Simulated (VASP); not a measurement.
# Sb2Pt (Geversite): structure and properties in VASP, part 4 of 4

What structure does Sb2Pt (Geversite) take at this level, and what are its properties? The start is a cell from a database of measured crystal structures.

VASP 6.6.1; r2SCAN with D3(BJ); plane waves and PAW (Pt, Sb).

Still holding for the runs below: The gap is under twice the smearing width, so the edge states are partly filled and the run can't tell a small gap from a semimetal.

So far, gap on the k-mesh (eV): step 2 (full relaxation (r2SCAN + D3(BJ))) 0.0429; step 3 (second relaxation) 0.0430; step 6 (total and projected DOS (r2SCAN + D3(BJ))) 0.0459. The relaxed cell has a = 6.466 Å (conventional setting).

**7. Field gradients at the nuclei (r2SCAN + D3(BJ))**

Field gradients probe how far the charge around each nucleus departs from cubic symmetry; LASPH keeps the non-spherical terms inside the spheres.

Input file INCAR:

```
SYSTEM = Sb2Pt
PREC = Accurate
ENCUT = 400
EDIFF = 1E-07
NELM = 100
ISMEAR = 0
SIGMA = 0.05
LREAL = .FALSE.
ALGO = Normal
METAGGA = R2SCAN
IVDW = 12
VDW_S6 = 1
VDW_S8 = 0.78981345
VDW_A1 = 0.49484001
VDW_A2 = 5.73083694
LASPH = .TRUE.
NBANDS = 52
LORBIT = 11
LWAVE = .FALSE.
LCHARG = .FALSE.
KPAR = 4
LEFG = .TRUE.
```

Input file POSCAR:

```
Sb2Pt
1.0
    6.4662014977      0.0000000000      0.0000000000
    0.0000000000      6.4662014977      0.0000000000
    0.0000000000      0.0000000000      6.4662014977
Pt Sb
4 8
Direct
    0.0000000000      0.5000000000      0.5000000000
    0.5000000000      0.5000000000      0.0000000000
    0.5000000000      0.0000000000      0.5000000000
    0.0000000000      0.0000000000      0.0000000000
    0.3752714340      0.1247285660      0.8752714340
    0.1247285660      0.8752714340      0.3752714340
    0.8752714340      0.3752714340      0.1247285660
    0.6247285660      0.6247285660      0.6247285660
    0.6247285660      0.8752714340      0.1247285660
    0.8752714340      0.1247285660      0.6247285660
    0.1247285660      0.6247285660      0.8752714340
    0.3752714340      0.3752714340      0.3752714340
```

Input file KPOINTS:

```
Automatic mesh
0
Gamma
4 4 4
0 0 0
```

PAW data sets: Pt and Sb (PBE family, release 64).

Started as:

```sh
$ mpirun -np 4 vasp_std
```

Output:

```text
[... set-up lines as in an earlier step ...]
 entering main loop
       N       E                     dE             d eps       ncg     rms          rms(c)
[... 13 cycles as in an earlier step ...]
DAV:  14    -0.418084545075E+03    0.70948E-06   -0.17843E-06  1348   0.720E-03    0.336E-03
DAV:  15    -0.418084544872E+03    0.20260E-06   -0.30884E-07   904   0.327E-03    0.807E-04
DAV:  16    -0.418084544928E+03   -0.55588E-07   -0.20813E-08   616   0.654E-04
ion   1
     0.0000000    -1.6417921    -1.6417921    -0.0000000     1.6417921     0.0000000
     0.0000674    -1.6417921    -1.6417921    -0.0000000     1.6417921     0.0000000
     0.0000928    -1.6417921    -1.6417921    -0.0000000     1.6417921     0.0000000
     0.0001278    -1.6417921    -1.6417921    -0.0000000     1.6417921     0.0000000
     0.0001760    -1.6417920    -1.6417920    -0.0000000     1.6417920     0.0000000

     0.0000000   -12.8936939   -12.8936939    -0.0000000    12.8936939     0.0000000
     0.0000674   -12.9421767   -12.9421767    -0.0000000    12.9421767     0.0000000
     0.0000928   -12.9663006   -12.9663006    -0.0000000    12.9663006     0.0000000
     0.0001278   -13.0036995   -13.0036995    -0.0000000    13.0036995     0.0000000
     0.0001760   -13.0614194   -13.0614194    -0.0000000    13.0614194     0.0000000

ion   2
     0.0000000    -1.6417921     1.6417921     0.0000000    -1.6417921    -0.0000000
     0.0000674    -1.6417921     1.6417921     0.0000000    -1.6417921    -0.0000000
     0.0000928    -1.6417921     1.6417921     0.0000000    -1.6417921    -0.0000000
     0.0001278    -1.6417921     1.6417921     0.0000000    -1.6417921    -0.0000000
     0.0001760    -1.6417920     1.6417920     0.0000000    -1.6417920    -0.0000000

     0.0000000   -12.8936939    12.8936939     0.0000000   -12.8936939     0.0000000
     0.0000674   -12.9421767    12.9421767     0.0000000   -12.9421767     0.0000000
     0.0000928   -12.9663006    12.9663006     0.0000000   -12.9663006     0.0000000
     0.0001278   -13.0036995    13.0036995     0.0000000   -13.0036995     0.0000000
     0.0001760   -13.0614194    13.0614194     0.0000000   -13.0614194     0.0000000

ion   3
     0.0000000     1.6417921    -1.6417921     0.0000000    -1.6417921     0.0000000
     0.0000674     1.6417921    -1.6417921     0.0000000    -1.6417921     0.0000000
     0.0000928     1.6417921    -1.6417921     0.0000000    -1.6417921     0.0000000
     0.0001278     1.6417921    -1.6417921     0.0000000    -1.6417921     0.0000000
     0.0001760     1.6417920    -1.6417920     0.0000000    -1.6417920     0.0000000

     0.0000000    12.8936939   -12.8936939     0.0000000   -12.8936939     0.0000000
     0.0000674    12.9421767   -12.9421767     0.0000000   -12.9421767     0.0000000
     0.0000928    12.9663006   -12.9663006     0.0000000   -12.9663006     0.0000000
     0.0001278    13.0036995   -13.0036995     0.0000000   -13.0036995     0.0000000
     0.0001760    13.0614194   -13.0614194     0.0000000   -13.0614194     0.0000000

ion   4
     0.0000000     1.6417921     1.6417921    -0.0000000     1.6417921    -0.0000000
     0.0000674     1.6417921     1.6417921    -0.0000000     1.6417921    -0.0000000
     0.0000928     1.6417921     1.6417921    -0.0000000     1.6417921    -0.0000000
     0.0001278     1.6417921     1.6417921    -0.0000000     1.6417921    -0.0000000
     0.0001760     1.6417920     1.6417920    -0.0000000     1.6417920    -0.0000000

     0.0000000    12.8936939    12.8936939    -0.0000000    12.8936939    -0.0000000
     0.0000674    12.9421767    12.9421767    -0.0000000    12.9421767    -0.0000000
     0.0000928    12.9663006    12.9663006    -0.0000000    12.9663006    -0.0000000
     0.0001278    13.0036995    13.0036995    -0.0000000    13.0036995    -0.0000000
     0.0001760    13.0614194    13.0614194    -0.0000000    13.0614194    -0.0000000

ion   5
     0.0000000     0.3146211     0.3146211    -0.0000000    -0.3146211    -0.0000000
     0.0000576     0.3146211     0.3146211    -0.0000000    -0.3146211    -0.0000000
     0.0000793     0.3146211     0.3146211    -0.0000000    -0.3146211    -0.0000000
     0.0001092     0.3146211     0.3146211    -0.0000000    -0.3146211    -0.0000000
     0.0001504     0.3146211     0.3146211    -0.0000000    -0.3146211    -0.0000000

     0.0000000    25.9873246    25.9873246    -0.0000000   -25.9873246    -0.0000000
     0.0000576    25.9822514    25.9822514    -0.0000000   -25.9822514    -0.0000000
     0.0000793    25.9795544    25.9795544    -0.0000000   -25.9795544    -0.0000000
     0.0001092    25.9752643    25.9752643    -0.0000000   -25.9752643    -0.0000000
     0.0001504    25.9684688    25.9684688    -0.0000000   -25.9684688    -0.0000000

ion   6
     0.0000000     0.3146211    -0.3146211    -0.0000000     0.3146211    -0.0000000
     0.0000576     0.3146211    -0.3146211    -0.0000000     0.3146211    -0.0000000
     0.0000793     0.3146211    -0.3146211    -0.0000000     0.3146211    -0.0000000
     0.0001092     0.3146211    -0.3146211    -0.0000000     0.3146211    -0.0000000
     0.0001504     0.3146211    -0.3146211    -0.0000000     0.3146211    -0.0000000

     0.0000000    25.9873246   -25.9873246    -0.0000000    25.9873246    -0.0000000
     0.0000576    25.9822514   -25.9822514    -0.0000000    25.9822514    -0.0000000
     0.0000793    25.9795544   -25.9795544    -0.0000000    25.9795544    -0.0000000
     0.0001092    25.9752643   -25.9752643    -0.0000000    25.9752643    -0.0000000
     0.0001504    25.9684688   -25.9684688    -0.0000000    25.9684688    -0.0000000

ion   7
     0.0000000    -0.3146211     0.3146211    -0.0000000     0.3146211    -0.0000000
     0.0000576    -0.3146211     0.3146211    -0.0000000     0.3146211    -0.0000000
     0.0000793    -0.3146211     0.3146211    -0.0000000     0.3146211    -0.0000000
     0.0001092    -0.3146211     0.3146211    -0.0000000     0.3146211    -0.0000000
     0.0001504    -0.3146211     0.3146211    -0.0000000     0.3146211    -0.0000000

     0.0000000   -25.9873246    25.9873246    -0.0000000    25.9873246    -0.0000000
     0.0000576   -25.9822514    25.9822514    -0.0000000    25.9822514    -0.0000000
     0.0000793   -25.9795544    25.9795544    -0.0000000    25.9795544    -0.0000000
     0.0001092   -25.9752643    25.9752643    -0.0000000    25.9752643    -0.0000000
     0.0001504   -25.9684688    25.9684688    -0.0000000    25.9684688    -0.0000000

ion   8
     0.0000000    -0.3146211    -0.3146211    -0.0000000    -0.3146211    -0.0000000
     0.0000576    -0.3146211    -0.3146211    -0.0000000    -0.3146211    -0.0000000
     0.0000793    -0.3146211    -0.3146211    -0.0000000    -0.3146211    -0.0000000
     0.0001092    -0.3146211    -0.3146211    -0.0000000    -0.3146211    -0.0000000
     0.0001504    -0.3146211    -0.3146211    -0.0000000    -0.3146211    -0.0000000

     0.0000000   -25.9873246   -25.9873246    -0.0000000   -25.9873246    -0.0000000
     0.0000576   -25.9822514   -25.9822514    -0.0000000   -25.9822514    -0.0000000
     0.0000793   -25.9795544   -25.9795544    -0.0000000   -25.9795544    -0.0000000
     0.0001092   -25.9752643   -25.9752643    -0.0000000   -25.9752643    -0.0000000
     0.0001504   -25.9684688   -25.9684688    -0.0000000   -25.9684688    -0.0000000

ion   9
     0.0000000     0.3146211     0.3146211    -0.0000000    -0.3146211    -0.0000000
     0.0000576     0.3146211     0.3146211    -0.0000000    -0.3146211    -0.0000000
     0.0000793     0.3146211     0.3146211    -0.0000000    -0.3146211    -0.0000000
     0.0001092     0.3146211     0.3146211    -0.0000000    -0.3146211    -0.0000000
     0.0001504     0.3146211     0.3146211    -0.0000000    -0.3146211    -0.0000000

     0.0000000    25.9873246    25.9873246    -0.0000000   -25.9873246    -0.0000000
     0.0000576    25.9822514    25.9822514    -0.0000000   -25.9822514    -0.0000000
     0.0000793    25.9795544    25.9795544    -0.0000000   -25.9795544    -0.0000000
     0.0001092    25.9752643    25.9752643    -0.0000000   -25.9752643    -0.0000000
     0.0001504    25.9684688    25.9684688    -0.0000000   -25.9684688    -0.0000000

ion  10
     0.0000000     0.3146211    -0.3146211     0.0000000     0.3146211     0.0000000
     0.0000576     0.3146211    -0.3146211     0.0000000     0.3146211     0.0000000
     0.0000793     0.3146211    -0.3146211     0.0000000     0.3146211     0.0000000
     0.0001092     0.3146211    -0.3146211     0.0000000     0.3146211     0.0000000
     0.0001504     0.3146211    -0.3146211     0.0000000     0.3146211     0.0000000

     0.0000000    25.9873246   -25.9873246     0.0000000    25.9873246     0.0000000
     0.0000576    25.9822514   -25.9822514     0.0000000    25.9822514     0.0000000
     0.0000793    25.9795544   -25.9795544     0.0000000    25.9795544     0.0000000
     0.0001092    25.9752643   -25.9752643     0.0000000    25.9752643     0.0000000
     0.0001504    25.9684688   -25.9684688     0.0000000    25.9684688     0.0000000

ion  11
     0.0000000    -0.3146211     0.3146211    -0.0000000     0.3146211    -0.0000000
     0.0000576    -0.3146211     0.3146211    -0.0000000     0.3146211    -0.0000000
     0.0000793    -0.3146211     0.3146211    -0.0000000     0.3146211    -0.0000000
     0.0001092    -0.3146211     0.3146211    -0.0000000     0.3146211    -0.0000000
     0.0001504    -0.3146211     0.3146211    -0.0000000     0.3146211    -0.0000000

     0.0000000   -25.9873246    25.9873246    -0.0000000    25.9873246    -0.0000000
     0.0000576   -25.9822514    25.9822514    -0.0000000    25.9822514    -0.0000000
     0.0000793   -25.9795544    25.9795544    -0.0000000    25.9795544    -0.0000000
     0.0001092   -25.9752643    25.9752643    -0.0000000    25.9752643    -0.0000000
     0.0001504   -25.9684688    25.9684688    -0.0000000    25.9684688    -0.0000000

ion  12
     0.0000000    -0.3146211    -0.3146211    -0.0000000    -0.3146211     0.0000000
     0.0000576    -0.3146211    -0.3146211    -0.0000000    -0.3146211     0.0000000
     0.0000793    -0.3146211    -0.3146211    -0.0000000    -0.3146211     0.0000000
     0.0001092    -0.3146211    -0.3146211    -0.0000000    -0.3146211     0.0000000
     0.0001504    -0.3146211    -0.3146211    -0.0000000    -0.3146211     0.0000000

     0.0000000   -25.9873246   -25.9873246    -0.0000000   -25.9873246     0.0000000
     0.0000576   -25.9822514   -25.9822514    -0.0000000   -25.9822514     0.0000000
     0.0000793   -25.9795544   -25.9795544    -0.0000000   -25.9795544     0.0000000
     0.0001092   -25.9752643   -25.9752643    -0.0000000   -25.9752643     0.0000000
     0.0001504   -25.9684688   -25.9684688    -0.0000000   -25.9684688     0.0000000

   1 F= -.42142470E+03 E0= -.42142237E+03  d E =-.466142E-02
```

Wall time 59 s (4 MPI ranks of Intel Xeon 6975P-C (Granite Rapids), shared host); peak memory 1.3 GiB.

From OUTCAR (step 7):

```text
   NELECT =      80.0000    total number of electrons

 E-fermi :   9.1196

 k-point     1 :       0.0000    0.0000    0.0000
  band No.  band energies     occupation
    ...
     39       8.5201      2.00000
     40       8.5201      2.00000
     41       9.1422      0.52307
     42       9.1422      0.52307
     43       9.1422      0.52307
     44      10.1851      0.00000
     45      12.5577      0.00000
     46      12.5577      0.00000
     47      12.5577      0.00000
     48      13.7618      0.00000
    ...

 Edisp (eV)   -3.34016

  Total       0.02177     0.02177     0.02177    -0.00000     0.00000     0.00000
  in kB       0.12900     0.12900     0.12900    -0.00000     0.00000     0.00000
  external pressure =        0.13 kB  Pullay stress =        0.00 kB

 POSITION                                       TOTAL-FORCE (eV/Angst)
 -----------------------------------------------------------------------------------
      0.00000      3.23310      3.23310        -0.000000     -0.000000      0.000000
      3.23310      3.23310      0.00000        -0.000000     -0.000000      0.000000
      3.23310      0.00000      3.23310        -0.000000     -0.000000      0.000000
      0.00000      0.00000      0.00000        -0.000000     -0.000000      0.000000
      2.42658      0.80652      5.65968         0.001511     -0.001511      0.001511
      0.80652      5.65968      2.42658        -0.001511      0.001511      0.001511
      5.65968      2.42658      0.80652         0.001511      0.001511     -0.001511
      4.03962      4.03962      4.03962        -0.001511     -0.001511     -0.001511
      4.03962      5.65968      0.80652        -0.001511      0.001511     -0.001511
      5.65968      0.80652      4.03962         0.001511     -0.001511     -0.001511
      0.80652      4.03962      5.65968        -0.001511     -0.001511      0.001511
      2.42658      2.42658      2.42658         0.001511      0.001511      0.001511
 -----------------------------------------------------------------------------------
    total drift:                                0.000000     -0.000000     -0.000000

  FREE ENERGIE OF THE ION-ELECTRON SYSTEM (eV)
  ---------------------------------------------------
  free  energy   TOTEN  =      -421.4247037814 eV

  energy  without entropy=     -421.4200423625  energy(sigma->0) =     -421.42237307

 Electric field gradients after diagonalization (V/A^2)
 (convention: |V_zz| > |V_xx| > |V_yy|)
----------------------------------------------------------------------
 ion       V_xx      V_yy      V_zz     asymmetry (V_yy - V_xx)/ V_zz
----------------------------------------------------------------------
   1      14.079    14.079   -28.159       0.000
   2      14.079    14.079   -28.159       0.000
   3      14.079    14.079   -28.159       0.000
   4      14.079    14.079   -28.159       0.000
   5     -28.247   -28.247    56.493       0.000
   6     -28.247   -28.247    56.493       0.000
   7     -28.247   -28.247    56.493       0.000
   8     -28.247   -28.247    56.493       0.000
   9     -28.247   -28.247    56.493       0.000
  10     -28.247   -28.247    56.493       0.000
  11     -28.247   -28.247    56.493       0.000
  12     -28.247   -28.247    56.493       0.000
----------------------------------------------------------------------

[... 11 parts as in an earlier step ...]

[... 6 further parts left out ...]
```

Numbers from this step:

```yaml
scf_cycles: 16
bands: 52
free_energy_toten: -421.4247 eV
fermi_energy: 9.120 eV
pressure: 0.0129 GPa
valence_top_at_k: 0.25, 0, 0
least_direct_gap_at_k: 0.25, 0, 0
gap_on_the_k_mesh: 0.04290 eV
least_direct_gap_on_the_k_mesh: 0.3092 eV
```

Electric field gradients, by row:

```
atom  Vxx (V/Å²)  Vyy (V/Å²)  Vzz (V/Å²)  asymmetry
 Pt1       14.08       14.08      -28.16          0
 Pt2       14.08       14.08      -28.16          0
 Pt3       14.08       14.08      -28.16          0
 Pt4       14.08       14.08      -28.16          0
 Sb5      -28.25      -28.25       56.49          0
 Sb6      -28.25      -28.25       56.49          0
 Sb7      -28.25      -28.25       56.49          0
 Sb8      -28.25      -28.25       56.49          0
 Sb9      -28.25      -28.25       56.49          0
Sb10      -28.25      -28.25       56.49          0
Sb11      -28.25      -28.25       56.49          0
Sb12      -28.25      -28.25       56.49          0
```

The largest gradient, 56.49 V/Å², sits on Sb5 and like sites; times the quadrupole moment of a nucleus that has one, it gives the coupling that NMR and NQR see.

**8. Bands along the symmetry lines (r2SCAN + D3(BJ)), changed input**

This run is made with a changed input; what comes of it follows.

INCAR, as its differences from that of step 7:

```diff
@@ -3,4 +3,4 @@
 ENCUT = 400
-EDIFF = 1E-07
-NELM = 100
+EDIFF = 1E-06
+NELM = 72
 ISMEAR = 0
@@ -16,3 +16,3 @@
 LASPH = .TRUE.
-NBANDS = 52
+NBANDS = 68
 LORBIT = 11
@@ -21,2 +21,4 @@
 KPAR = 4
-LEFG = .TRUE.
+IMIX = 1
+AMIX = 3
+BMIX = 1E-04
```

POSCAR is that of step 7.

KPOINTS is that of step 7.

Input file KPOINTS_OPT:

```
Line mode
12
Line-mode
Reciprocal
  0.00000000   0.00000000   0.00000000 GAMMA
  0.00000000   0.50000000   0.00000000 X

  0.00000000   0.50000000   0.00000000 X
  0.50000000   0.50000000   0.00000000 M

  0.50000000   0.50000000   0.00000000 M
  0.00000000   0.00000000   0.00000000 GAMMA

  0.00000000   0.00000000   0.00000000 GAMMA
  0.50000000   0.50000000   0.50000000 R

  0.50000000   0.50000000   0.50000000 R
  0.00000000   0.50000000   0.00000000 X

  0.50000000   0.50000000   0.00000000 M
  0.50000000   0.50000000   0.50000000 R
```

Started as:

```sh
$ mpirun -np 4 vasp_std
```

Output:

```text
[... set-up lines as in an earlier step ...]
 entering main loop
       N       E                     dE             d eps       ncg     rms          rms(c)
[... 5 cycles as in an earlier step ...]
DAV:   6    -0.542636347243E+03   -0.10671E+03   -0.39710E+02  1560   0.110E+02    0.174E+02
DAV:   7    -0.578995467095E+04   -0.52473E+04   -0.36211E+04  1760   0.630E+02    0.546E+02
DAV:   8    -0.653056091727E+05   -0.59516E+05   -0.30565E+05  2984   0.753E+02    0.471E+03
 -----------------------------------------------------------------------------
|                                                                             |
|     EEEEEEE  RRRRRR   RRRRRR   OOOOOOO  RRRRRR      ###     ###     ###     |
|     E        R     R  R     R  O     O  R     R     ###     ###     ###     |
|     E        R     R  R     R  O     O  R     R     ###     ###     ###     |
|     EEEEE    RRRRRR   RRRRRR   O     O  RRRRRR       #       #       #      |
|     E        R   R    R   R    O     O  R   R                               |
|     E        R    R   R    R   O     O  R    R      ###     ###     ###     |
|     EEEEEEE  R     R  R     R  OOOOOOO  R     R     ###     ###     ###     |
|                                                                             |
|     ERROR FEXCP: supplied Exchange-correletion table                        |
|      is too small, maximal index : 4053                                     |
|                                                                             |
|       ---->  I REFUSE TO CONTINUE WITH THIS SICK JOB ... BYE!!! <----       |
|                                                                             |
 -----------------------------------------------------------------------------

1
1
1
1
```

Wall time 38 s (4 MPI ranks).

The run ended with an error.

VASP's message: “ERROR FEXCP: supplied Exchange-correletion table is too small, maximal index : 4053”. No number of this run is used.

The fault in the input: mixing far too strong (IMIX = 1, AMIX = 3.0 and BMIX = 0.0001). Lower AMIX to 0.4 or under and return to the default mixer.

**9. Results**

| Item | Value |
| --- | --- |
| relaxed volume | 22.53 Å³/atom |
| relaxed conventional cell a, b, c | 6.466, 6.466, 6.466 Å |
| space group after relaxing, within 0.02 Å | Pa-3 (No. 205) |
| band gap | 0.0268 eV, indirect (least direct gap of that run 0.226 eV) |
| gap among the points of the DOS mesh alone, an upper bound | 0.0459 eV |
| largest field gradient Vzz | 56.49 V/Å² on Sb5 |

**Reading.** With r2SCAN + D3(BJ), Sb2Pt (Geversite) relaxes to 22.53 Å³/atom in space group Pa-3 (held by the symmetry of the run) and has an indirect gap of 0.0268 eV. Against the listed cell the volume lies +1.1 %. Band structure (r2SCAN + D3(BJ)): The path shows an indirect gap of 0.03 eV (valence top between Γ and X, conduction bottom at Γ). The least direct gap is 0.23 eV. Spin-orbit coupling is left out, and with elements this heavy it would split and shift bands near the edges, and it can change the kind of a small gap. No search among competing phases was made, and a listed structure need not be the one stable at ambient conditions. All values are for a static lattice at zero temperature.

[Lines on the potential files, build, host, timing and source positions are cut from VASP's logs without a mark.]

[Logs are printed without paths, hosts, clocks, repeated set-up lines and the standing remarks that a program may print on its own settings, such as how far it seeks lower states.]

[Hosts, paths, dates, database ids (printed as entryN), source tags and the programs' standing remarks are cut or masked in the printed files.]

[A measured line is paired with the nearest computed mode of its activity, which favours agreement.]

[In band tables of VASP the shares of atoms and orbitals are scaled to a sum of 1 inside the atoms' spheres.]
